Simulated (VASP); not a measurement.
# K3Li (Pm-3m) in VASP: single point with r2SCAN

Aim: the single point of K3Li with r2SCAN.

Everything below comes from runs of VASP 6.6.1. Logs are shortened: lines on timing, memory, paths and dates and some standing lists are left out, and cuts for length are marked.

## 1. The cell of the first run

Symmetry: Pm-3m, No. 221, cubic system. The conventional cell has a = 6.475 Å, b = 6.475 Å, c = 6.475 Å, α = 90.00°, β = 90.00°, γ = 90.00°.

## 2. Single point, r2SCAN (strained)

POSCAR reads:

```
K3Li
1.0
    6.4753445913      0.0000000000      0.0000000000
    0.0000000000      6.4753445913      0.0000000000
    0.0000000000      0.0000000000      6.4753445913
K Li
3 1
Direct
    0.0000000000      0.5000000000      0.5000000000
    0.5000000000      0.0000000000      0.5000000000
    0.5000000000      0.5000000000      0.0000000000
    0.0000000000      0.0000000000      0.0000000000
```

INCAR.step1 reads:

```
  ALGO = Normal
  EDIFF = 1E-4
  ENCUT = 520
  GGA = PE
  ISMEAR = 0
  LASPH = True
  LCHARG = False
  LREAL = False
  LWAVE = True
  NBANDS = 23
  NELM = 100
  PREC = Accurate
  SIGMA = 0.1
```

INCAR.step2 reads:

```
  ALGO = Normal
  EDIFF = 1E-6
  ENCUT = 520
  ISIF = 2
  ISMEAR = 0
  ISTART = 1
  LASPH = True
  LCHARG = False
  LMIXTAU = True
  LREAL = False
  LWAVE = False
  METAGGA = R2SCAN
  NBANDS = 23
  NELM = 100
  PREC = Accurate
  SIGMA = 0.1
```

KPOINTS reads:

```
k-points
0
Gamma
  8 8 8
```

Potentials or basis: VASP PAW PBE potentials, release 64 (K_sv, Li_sv).

Run with:

```sh
$ cat potpaw_PBE.64/K_sv/POTCAR potpaw_PBE.64/Li_sv/POTCAR > POTCAR
$ cp INCAR.step1 INCAR
$ mpirun -np 1 vasp_std > vasp.out
$ cp INCAR.step2 INCAR
$ mpirun -np 1 vasp_std > vasp.out
```

OUTCAR:

```text
EDIFF = 1E-6
   ENCUT = 520
   ISIF = 2
   ISMEAR = 0
   ISTART = 1
   LASPH = True
   LREAL = False
   METAGGA = R2SCAN
   NELM = 100
   PREC = Accurate

 ion  position               nearest neighbor table
   1  0.000  0.500  0.500-
   2  0.500  0.000  0.500-
   3  0.500  0.500  0.000-
   4  0.000  0.000  0.000-

  LATTYP: Found a simple cubic cell.
 ALAT       =     6.4753445913

  Lattice vectors:

 A1 = (   6.4753445913,   0.0000000000,   0.0000000000)
 A2 = (   0.0000000000,   6.4753445913,   0.0000000000)
 A3 = (   0.0000000000,   0.0000000000,   6.4753445913)

Analysis of symmetry for initial positions (statically):
=====================================================================
 Subroutine PRICEL returns:
 Original cell was already a primitive cell.

 Routine SETGRP: Setting up the symmetry group for a
 simple cubic supercell.

 Subroutine GETGRP returns: Found 48 space group operations
 (whereof 48 operations were pure point group operations)
 out of a pool of 48 trial point group operations.

The static configuration has the point symmetry O_h .

Analysis of symmetry for dynamics (positions and initial velocities):
=====================================================================
 Subroutine PRICEL returns:
 Original cell was already a primitive cell.

 Routine SETGRP: Setting up the symmetry group for a
 simple cubic supercell.

 Subroutine GETGRP returns: Found 48 space group operations
 (whereof 48 operations were pure point group operations)
 out of a pool of 48 trial point group operations.

The dynamic configuration has the point symmetry O_h .

 Subroutine INISYM returns: Found 48 space group operations
 (whereof 48 operations are pure point group operations),
 and found     1 'primitive' translations

----------------------------------------------------------------------------------------

                                     Primitive cell

  volume of cell :     271.5118

  direct lattice vectors                    reciprocal lattice vectors
     6.475344591  0.000000000  0.000000000     0.154431936  0.000000000  0.000000000
[... 84 lines left out ...]
   ISPIN  =      1    spin polarized calculation?
   LNONCOLLINEAR =      F non collinear calculations
   LSORBIT =      F    spin-orbit coupling
   LASPH  =      T    aspherical Exc in radial PAW
   ENCUT  =  520.0 eV  38.22 Ry    6.18 a.u.  12.04 12.04 12.04*2*pi/ulx,y,z
   NELM   =    100;   NELMIN=  2; NELMDL=  0     # of ELM steps
   EDIFF  = 0.1E-05   stopping-criterion for ELM
   LREAL  =      F    real-space projection
   EDIFFG = 0.1E-04   stopping-criterion for IOM
   NSW    =      0    number of steps for IOM
   IBRION =     -1    ionic relax: 0-MD 1-quasi-New 2-CG
   NFREE  =      0    steps in history (QN), initial steepest desc. (CG)
   ISIF   =      2    stress and relaxation
   ISYM   =      2    0-nonsym 1-usesym 2-fastsym
   POTIM  = 0.5000    time-step for ionic-motion
   TEBEG  =    0.0;   TEEND  =   0.0 temperature during run
   PSTRESS=    0.0 pullay stress
   NELECT =      30.0000    total number of electrons
   NUPDOWN=      -1.0000    fix difference up-down
   EMIN   =  10.00;   EMAX   =-10.00  energy-range for DOS
   EFERMI =   0.00;   METHOD = LEGACY
   ISMEAR =     0;   SIGMA  =   0.10  broadening in eV -4-tet -1-fermi 0-gaus
   EFERMI_NEDOS =   21; number of points for ismear=-14 and -15
   IALGO  =     38    algorithm
   IMIX   =      4    mixing-type and parameters
     AMIX     =   0.40;   BMIX     =  1.00
     AMIX_MAG =   1.60;   BMIX_MAG =  1.00
  volume/ion in A,a.u.               =      67.88       458.06
  Fermi-wavevector in a.u.,A,eV,Ry     =   0.785571  1.484515  8.396462  0.617123
  Thomas-Fermi vector in A             =   1.889934
   LORBIT       =      0    0 simple, 1 ext, 2 COOP (PROOUT), +10 PAW based schemes
   METAGGA = R2SCAN    functional components
   LHFCALC =     F    Hartree Fock is set to
   AEXX    =    0.0000 exact exchange contribution
   IVDW    =     0    specifies the selected vdW correction
   LEPSILON=     F    determine dielectric tensor
   LRPA    =     F    only Hartree local field effects (RPA)
 non-spin polarized calculation
 Gauss-broadening in eV      SIGMA  =   0.10
  energy-cutoff  :      520.00
  volume of cell :      271.51
 maximum number of plane-waves:      7400
   NGX = 25   NGY = 25   NGZ = 25

 number of electron      30.0000006 magnetization

 Free energy of the ion-electron system (eV)
  ---------------------------------------------------
  ext. energy  EPLUGINS =         0.00000000
  ---------------------------------------------------
  free energy    TOTEN  =       -19.95497906 eV

  energy without entropy =      -19.93983204  energy(sigma->0) =      -19.94740555

 E-fermi :  -0.2952     XC(G=0):  -5.7971

 val. band max:       -0.3069736877   @ k =   0.2500   0.2500   0.0000
 cond. band min:      -0.2839291463   @ k =   0.3750   0.3750   0.2500
 fundamental gap:      0.0230445414
 Fermi energy:        -0.2951869836

 k-point     1 :       0.0000    0.0000    0.0000
  band No.  band energies     occupation
      1     -50.1261      2.00000
      2     -33.9058      2.00000
      3     -33.9003      2.00000
      4     -33.9003      2.00000
      5     -16.6426      2.00000
      6     -16.6426      2.00000
[... 613 lines left out ...]
     22       3.1655      0.00000
     23       3.1710      0.00000

 [... further k-points ...]

------------------------ aborting loop because EDIFF is reached ----------------------------------------

  FORCE on cell =-STRESS in cart. coord.  units (eV):
  Direction    XX          YY          ZZ          XY          YZ          ZX
  --------------------------------------------------------------------------------------
  -------------------------------------------------------------------------------------
  Total       -0.7291785     -0.7291785     -0.7291785      0.0000000     -0.0000000      0.0000000
  in kB       -4.3028460     -4.3028460     -4.3028460      0.0000000     -0.0000000      0.0000000
  external PRESSURE =      -4.3028460 kB  Pullay stress =       0.0000000 kB

 VOLUME and BASIS-vectors are now :
 -----------------------------------------------------------------------------
  energy-cutoff  :      520.00
  volume of cell :      271.51
      direct lattice vectors                 reciprocal lattice vectors
     6.475344591  0.000000000  0.000000000     0.154431936  0.000000000  0.000000000
     0.000000000  6.475344591  0.000000000     0.000000000  0.154431936  0.000000000
     0.000000000  0.000000000  6.475344591     0.000000000  0.000000000  0.154431936

 POSITION                                       TOTAL-FORCE (eV/Angst)
 -----------------------------------------------------------------------------------
      0.00000      3.23767      3.23767         0.000000      0.000000      0.000000
      3.23767      0.00000      3.23767         0.000000      0.000000      0.000000
      3.23767      3.23767      0.00000         0.000000      0.000000      0.000000
      0.00000      0.00000      0.00000         0.000000      0.000000      0.000000
 -----------------------------------------------------------------------------------
    total drift:                                0.000000     -0.000000     -0.000000

  FREE ENERGIE OF THE ION-ELECTRON SYSTEM (eV)
  ---------------------------------------------------
  free  energy   TOTEN  =       -19.9549790585 eV

  energy  without entropy=      -19.9398320376  energy(sigma->0) =      -19.94740555
```

OUTCAR.step1:

```text
EDIFF = 1E-4
   ENCUT = 520
   GGA = PE
   ISMEAR = 0
[... 852 lines left out ...]
      0.00000      3.23767      3.23767         0.000000      0.000000      0.000000
      3.23767      0.00000      3.23767         0.000000      0.000000      0.000000
      3.23767      3.23767      0.00000         0.000000      0.000000      0.000000
      0.00000      0.00000      0.00000         0.000000      0.000000      0.000000
 -----------------------------------------------------------------------------------
    total drift:                                0.000000     -0.000000     -0.000000

  FREE ENERGIE OF THE ION-ELECTRON SYSTEM (eV)
  ---------------------------------------------------
  free  energy   TOTEN  =        -4.5552568532 eV

  energy  without entropy=       -4.5391069036  energy(sigma->0) =       -4.54718188
```

Run time: 8.4 min. Hardware: 1 thread of Intel Xeon Platinum 8488C (Sapphire Rapids), shared host; peak memory 0.47 GiB.

Results:

```
Free energy            : -19.9550 eV
Band gap on the k mesh : zero (bands 15 and 16 overlap by 1.07 eV)
```

Caveat: the cell differs from its parent crystal (strained); the cutoff is under 1.25 times the usual one of these potentials, so pressure, stress and relaxed cells hold a basis-set (Pulay) error; the PAW data sets were made with another functional, which shifts forces and pressure a little.
